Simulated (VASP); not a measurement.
# Ca3Eu (Pm-3m) in VASP: single point with PBEsol

Aim: the single point of Ca3Eu with PBEsol.

All numbers are computed with VASP 6.6.1; they aren't measurements. Logs are shortened: lines on timing, memory, paths and dates and some standing lists are left out, and cuts for length are marked.

## (1) The cell of the first run

The structure is cubic, space group Pm-3m (No. 221). The conventional cell has a = 5.631 Å, b = 5.631 Å, c = 5.631 Å, α = 90.00°, β = 90.00°, γ = 90.00°. Within 5.2 Å of Ca (site symmetry 4/mmm) lie 8 Ca at 3.98 Å and 4 Eu at 3.98 Å. Ca (site symmetry 4/mmm) has 4 Eu at 3.98 Å and 8 Ca at 3.98 Å within 5.2 Å. Eu (site symmetry m-3m) has 12 Ca at 3.98 Å within 5.2 Å.

## (2) Single point, PBEsol, collinear spin, antiferromagnetic start

Input file INCAR:

```
PREC     = Accurate       # precision mode
ENCUT    = 600            # plane-wave cutoff, eV
EDIFF    = 1E-6           # SCF threshold, eV
ISMEAR   = -1             # smearing method
SIGMA    = 0.1            # smearing width, eV
LREAL    = False          # projectors in reciprocal space
LASPH    = True           # aspherical terms in the spheres
NELM     = 200            # most SCF steps
ALGO     = Normal         # electronic algorithm
ISIF     = 2              # what is computed and relaxed
LWAVE    = False          # write WAVECAR
LCHARG   = False          # write CHGCAR
ISPIN    = 2              # spin polarisation
MAGMOM   = 0 0 0 0 0 0 7 -7 # initial moments
LORBIT   = 11             # projections on sites
LMAXMIX  = 6              # l up to which the mixer works
GGA      = PS             # functional
NBANDS   = 61             # bands
GGA_COMPAT= False        
KPAR     = 4
```

Input file KPOINTS:

```
Automatic mesh
0
Gamma
  4 4 2
```

Input file POSCAR:

```
Ca3Eu
1.0
    5.6307940000      0.0000000000      0.0000000000
    0.0000000000      5.6307940000      0.0000000000
    0.0000000000      0.0000000000     11.2615890000
Ca Eu
6 2
Direct
    0.5000000000      0.0000000000      0.2500000000
    0.0000000000      0.5000000000      0.2500000000
    0.5000000000      0.5000000000      0.0000000000
    0.5000000000      0.0000000000      0.7500000000
    0.0000000000      0.5000000000      0.7500000000
    0.5000000000      0.5000000000      0.5000000000
    0.0000000000      0.0000000000      0.0000000000
    0.0000000000      0.0000000000      0.5000000000
```

Potentials or basis: VASP PAW PBE potentials, release 64 (Ca_sv, Eu).

Started as:

```sh
> cat potpaw_PBE.64/Ca_sv/POTCAR potpaw_PBE.64/Eu/POTCAR > POTCAR
> mpirun -np 4 vasp_std > vasp.out
```

OUTCAR:

```text
PREC = Accurate
   ENCUT = 600
   EDIFF = 1E-6
   ISMEAR = -1
   LREAL = False
   LASPH = True
   NELM = 200
   ISIF = 2
   ISPIN = 2
   LORBIT = 11
   GGA = PS

 ion  position               nearest neighbor table
   1  0.500  0.000  0.250-
   2  0.000  0.500  0.250-
   3  0.500  0.500  0.000-
   4  0.500  0.000  0.750-
   5  0.000  0.500  0.750-
   6  0.500  0.500  0.500-
   7  0.000  0.000  0.000-
   8  0.000  0.000  0.500-

  LATTYP: Found a simple tetragonal cell.
 ALAT       =     5.6307940000
 C/A-ratio  =     2.0000001776

  Lattice vectors:

 A1 = (   5.6307940000,   0.0000000000,   0.0000000000)
 A2 = (   0.0000000000,   5.6307940000,   0.0000000000)
 A3 = (   0.0000000000,   0.0000000000,  11.2615890000)

Analysis of symmetry for initial positions (statically):
=====================================================================
 Subroutine PRICEL returns following result:

  LATTYP: Found a simple cubic cell.
 ALAT       =     5.6307940000
[... 12 lines left out ...]
 Subroutine GETGRP returns: Found 16 space group operations
 (whereof 16 operations were pure point group operations)
 out of a pool of 16 trial point group operations.

The static configuration has the point symmetry D_4h.

Analysis of symmetry for dynamics (positions and initial velocities):
=====================================================================
 Subroutine PRICEL returns following result:

  LATTYP: Found a simple cubic cell.
 ALAT       =     5.6307940000
[... 12 lines left out ...]
 Subroutine GETGRP returns: Found 16 space group operations
 (whereof 16 operations were pure point group operations)
 out of a pool of 16 trial point group operations.

The dynamic configuration has the point symmetry D_4h.

Analysis of structural, dynamic, and magnetic symmetry:
=====================================================================
 Subroutine PRICEL returns following result:

  LATTYP: Found a simple cubic cell.
 ALAT       =     5.6307940000
[... 12 lines left out ...]
 Subroutine GETGRP returns: Found 16 space group operations
 (whereof 16 operations were pure point group operations)
 out of a pool of 16 trial point group operations.

The overall configuration has the point symmetry D_4h.

 Subroutine INISYM returns: Found 16 space group operations
 (whereof 16 operations are pure point group operations),
 and found     2 'primitive' translations

----------------------------------------------------------------------------------------

                                     Primitive cell

  volume of cell :     178.5291

  direct lattice vectors                    reciprocal lattice vectors
     5.630794000  0.000000000  0.000000000     0.177594847  0.000000000  0.000000000
     0.000000000  5.630794000  0.000000000     0.000000000  0.177594847  0.000000000
     0.000000000  0.000000000  5.630794500     0.000000000  0.000000000  0.177594831

  length of vectors
     5.630794000  5.630794000  5.630794500     0.177594847  0.177594847  0.177594831

  position of ions in fractional coordinates (direct lattice)
     0.500000000  0.000000000  0.500000000
     0.000000000  0.500000000  0.500000000
     0.500000000  0.500000000  0.000000000
     0.000000000  0.000000000  0.000000000

  ion indices of the primitive-cell ions
   primitive index   ion index
                 1           1
                 2           2
                 3           3
                 4           7

----------------------------------------------------------------------------------------

[... 33 lines left out ...]
  0.250000  0.000000  0.500000      4.000000
  0.500000  0.000000  0.500000      2.000000
  0.250000  0.250000  0.500000      4.000000
  0.500000  0.250000  0.500000      4.000000
  0.500000  0.500000  0.500000      1.000000
   k-points           NKPTS =     12   k-points in BZ     NKDIM =     12   number of bands    NBANDS=     61
   number of dos      NEDOS =    301   number of ions     NIONS =      8
   total plane-waves  NPLWV = 207360
   dimension x,y,z NGX =    48 NGY =   48 NGZ =   90
   dimension x,y,z NGXF=    96 NGYF=   96 NGZF=  180
   ions per type =               6   2
   NGX,Y,Z   is equivalent  to a cutoff of  14.17, 14.17, 13.29 a.u.
   NGXF,Y,Z  is equivalent  to a cutoff of  28.34, 28.34, 26.57 a.u.
 SYSTEM =  unknown system
   PREC   = accura    normal or accurate (medium, high low for compatibility)
   ISTART =      0    job   : 0-new  1-cont  2-samecut
   ICHARG =      2    charge: 1-file 2-atom 10-const
   ISPIN  =      2    spin polarized calculation?
   LNONCOLLINEAR =      F non collinear calculations
   LSORBIT =      F    spin-orbit coupling
   LASPH  =      T    aspherical Exc in radial PAW
   ENCUT  =  600.0 eV  44.10 Ry    6.64 a.u.  11.25 11.25 22.49*2*pi/ulx,y,z
   NELM   =    200;   NELMIN=  2; NELMDL= -5     # of ELM steps
   EDIFF  = 0.1E-05   stopping-criterion for ELM
   LREAL  =      F    real-space projection
   EDIFFG = 0.1E-04   stopping-criterion for IOM
   NSW    =      0    number of steps for IOM
   IBRION =     -1    ionic relax: 0-MD 1-quasi-New 2-CG
   NFREE  =      0    steps in history (QN), initial steepest desc. (CG)
   ISIF   =      2    stress and relaxation
   ISYM   =      2    0-nonsym 1-usesym 2-fastsym
   POTIM  = 0.5000    time-step for ionic-motion
   TEBEG  =    0.0;   TEEND  =   0.0 temperature during run
   PSTRESS=    0.0 pullay stress
   NELECT =      94.0000    total number of electrons
   NUPDOWN=      -1.0000    fix difference up-down
   EMIN   =  10.00;   EMAX   =-10.00  energy-range for DOS
   EFERMI =   0.00;   METHOD = LEGACY
   ISMEAR =    -1;   SIGMA  =   0.10  broadening in eV -4-tet -1-fermi 0-gaus
   EFERMI_NEDOS =   21; number of points for ismear=-14 and -15
   IALGO  =     38    algorithm
   IMIX   =      4    mixing-type and parameters
     AMIX     =   0.40;   BMIX     =  1.00
     AMIX_MAG =   1.60;   BMIX_MAG =  1.00
  volume/ion in A,a.u.               =      44.63       301.19
  Fermi-wavevector in a.u.,A,eV,Ry     =   1.049231  1.982759 14.978460  1.100886
  Thomas-Fermi vector in A             =   2.184185
   LORBIT       =     11    0 simple, 1 ext, 2 COOP (PROOUT), +10 PAW based schemes
   GGA     = PS    functional components
   LHFCALC =     F    Hartree Fock is set to
   AEXX    =    0.0000 exact exchange contribution
   IVDW    =     0    specifies the selected vdW correction
   LEPSILON=     F    determine dielectric tensor
   LRPA    =     F    only Hartree local field effects (RPA)
 spin polarized calculation
  energy-cutoff  :      600.00
  volume of cell :      357.06
 maximum number of plane-waves:     11973
 NGX is ok and might be reduce to    48
   NGX = 23   NGY = 23   NGZ = 45

 number of electron      93.9999988 magnetization       0.0000000

 number of electron      93.9999988 magnetization      -0.0000000

 Free energy of the ion-electron system (eV)
  ---------------------------------------------------
  ext. energy  EPLUGINS =         0.00000000
  ---------------------------------------------------
  free energy    TOTEN  =       -36.04653190 eV

  energy without entropy =      -35.65205454  energy(sigma->0) =      -35.84929322

 E-fermi :   1.6909     XC(G=0):  -7.9044

 val. band max:        1.6585055992   @ k =   0.5000   0.2500   0.5000
 cond. band min:       1.6992020869   @ k =   0.0000   0.0000   0.0000
 fundamental gap:      0.0406964878
 Fermi energy:         1.6909321902

 spin component 1

 k-point     1 :       0.0000    0.0000    0.0000
  band No.  band energies     occupation
      1     -40.1925      1.00000
      2     -40.1758      1.00000
      3     -40.1755      1.00000
      4     -40.1684      1.00000
      5     -40.1684      1.00000
      6     -40.1620      1.00000
[... 733 lines left out ...]
     58       3.5468      0.00000
     59       3.5474      0.00000
 Fermi energy:         1.6909321902

 spin component 2

 k-point     1 :       0.0000    0.0000    0.0000
  band No.  band energies     occupation
      1     -40.1925      1.00000
      2     -40.1758      1.00000
      3     -40.1755      1.00000
      4     -40.1684      1.00000
      5     -40.1684      1.00000
      6     -40.1620      1.00000
[... 733 lines left out ...]
     58       3.5468      0.00000
     59       3.5469      0.00000
 [bands above 59 left out]

------------------------ aborting loop because EDIFF is reached ----------------------------------------

  FORCE on cell =-STRESS in cart. coord.  units (eV):
  Direction    XX          YY          ZZ          XY          YZ          ZX
  --------------------------------------------------------------------------------------
  -------------------------------------------------------------------------------------
  Total       -3.1152148     -3.1152148     -3.0131985      0.0000000      0.0000000      0.0000000
  in kB      -13.9784698    -13.9784698    -13.5207059      0.0000000      0.0000000      0.0000000
  external PRESSURE =     -13.8258818 kB  Pullay stress =       0.0000000 kB

 VOLUME and BASIS-vectors are now :
 -----------------------------------------------------------------------------
  energy-cutoff  :      600.00
  volume of cell :      357.06
      direct lattice vectors                 reciprocal lattice vectors
     5.630794000  0.000000000  0.000000000     0.177594847  0.000000000  0.000000000
     0.000000000  5.630794000  0.000000000     0.000000000  0.177594847  0.000000000
     0.000000000  0.000000000 11.261589000     0.000000000  0.000000000  0.088797416

 POSITION                                       TOTAL-FORCE (eV/Angst)
 -----------------------------------------------------------------------------------
      2.81540      0.00000      2.81540        -0.000000      0.000000      0.000000
      0.00000      2.81540      2.81540         0.000000      0.000000     -0.000000
      2.81540      2.81540      0.00000        -0.000000     -0.000000     -0.000000
      2.81540      0.00000      8.44619        -0.000000      0.000000      0.000000
      0.00000      2.81540      8.44619         0.000000      0.000000     -0.000000
      2.81540      2.81540      5.63079        -0.000000     -0.000000      0.000000
      0.00000      0.00000      0.00000         0.000000     -0.000000     -0.000000
      0.00000      0.00000      5.63079         0.000000     -0.000000     -0.000000
 -----------------------------------------------------------------------------------
    total drift:                                0.000000      0.000000     -0.000000

  FREE ENERGIE OF THE ION-ELECTRON SYSTEM (eV)
  ---------------------------------------------------
  free  energy   TOTEN  =       -36.0465318956 eV

  energy  without entropy=      -35.6520545442  energy(sigma->0) =      -35.84929322

 total charge

# of ion       s       p       d       f       tot
--------------------------------------------------
    1        2.087   5.827   0.156   0.000   8.070
    2        2.087   5.827   0.156   0.000   8.070
    3        2.088   5.827   0.155   0.000   8.070
    4        2.087   5.827   0.156   0.000   8.070
    5        2.087   5.827   0.156   0.000   8.070
    6        2.088   5.827   0.155   0.000   8.070
    7        2.074   5.694   0.244   6.666  14.678
    8        2.074   5.694   0.244   6.666  14.678
--------------------------------------------------
tot         16.672  46.349   1.423  13.331  77.776

 magnetization (x)

# of ion       s       p       d       f       tot
--------------------------------------------------
    1        0.000   0.000   0.000   0.000   0.000
    2        0.000   0.000   0.000   0.000   0.000
    3       -0.001   0.005   0.028   0.000   0.032
    4        0.000   0.000   0.000   0.000   0.000
    5        0.000   0.000   0.000   0.000   0.000
    6        0.001  -0.005  -0.028   0.000  -0.032
    7        0.001  -0.092   0.109   6.664   6.682
    8       -0.001   0.092  -0.109  -6.664  -6.682
--------------------------------------------------
tot          0.000   0.000   0.000   0.000   0.000
```

It took 17 min on 4 MPI ranks of Intel Xeon Platinum 8375C at 2.90GHz (Ice Lake), shared host; peak memory 1 GiB.

What came out:

* Free energy: -36.0465 eV
* Pressure: -1.4 GPa
* Band gap on the k mesh: zero (filled and empty bands overlap)
* Net moment: 0.00 μB per cell
* Site moments: Ca +0.00, +0.03, -0.03 (each value once); Eu +6.68, -6.68 μB
* Valence electrons inside the program's atomic spheres: Ca 8.07; Eu 14.68

Levels at points of the mesh, in eV from the Fermi level:
Spin up:
| k point | band 43 | band 44 | band 45 | band 46 | band 47 | band 48 | band 49 | band 50 | band 51 | band 52 |
| --- | --- | --- | --- | --- | --- | --- | --- | --- | --- | --- |
| (0.00, 0.00, 0.00) | -0.46 | -0.46 | -0.33 | 0.01 | 0.28 | 0.28 | 0.36 | 0.38 | 0.62 | 0.62 |
| (0.50, 0.00, 0.00) | -0.47 | -0.46 | -0.45 | -0.07 | 0.37 | 0.38 | 0.46 | 0.63 | 0.82 | 0.88 |
| (0.50, 0.50, 0.00) | -0.47 | -0.46 | -0.46 | -0.46 | -0.45 | -0.13 | 0.11 | 0.14 | 0.14 | 0.74 |
| (0.00, 0.00, 0.50) | -0.46 | -0.46 | -0.20 | -0.20 | -0.05 | 0.28 | 0.28 | 0.47 | 0.61 | 0.61 |
| (0.50, 0.00, 0.50) | -0.45 | -0.44 | -0.33 | -0.31 | -0.27 | 0.39 | 0.59 | 0.64 | 0.72 | 0.76 |
| (0.50, 0.50, 0.50) | -0.47 | -0.46 | -0.46 | -0.46 | -0.44 | 0.27 | 0.35 | 0.35 | 0.35 | 0.37 |
Spin down:
| k point | band 45 | band 46 | band 47 | band 48 | band 49 | band 50 |
| --- | --- | --- | --- | --- | --- | --- |
| (0.00, 0.00, 0.00) | -0.33 | 0.01 | 0.28 | 0.28 | 0.36 | 0.38 |
| (0.50, 0.00, 0.00) | -0.45 | -0.07 | 0.37 | 0.38 | 0.46 | 0.63 |
| (0.50, 0.50, 0.00) | -0.46 | -0.46 | -0.45 | -0.13 | 0.11 | 0.14 |
| (0.00, 0.00, 0.50) | -0.20 | -0.20 | -0.05 | 0.28 | 0.28 | 0.47 |
| (0.50, 0.00, 0.50) | -0.33 | -0.31 | -0.27 | 0.39 | 0.59 | 0.64 |
| (0.50, 0.50, 0.50) | -0.46 | -0.46 | -0.44 | 0.27 | 0.35 | 0.35 |

Caveat: the PAW data sets were made with another functional, which shifts forces and pressure a little; spin-orbit coupling is left out, which moves the levels of the heavy elements; semilocal functionals describe open f shells poorly, which spoils levels, moments and volumes. The state reached can hang on the start; a lower one may exist.
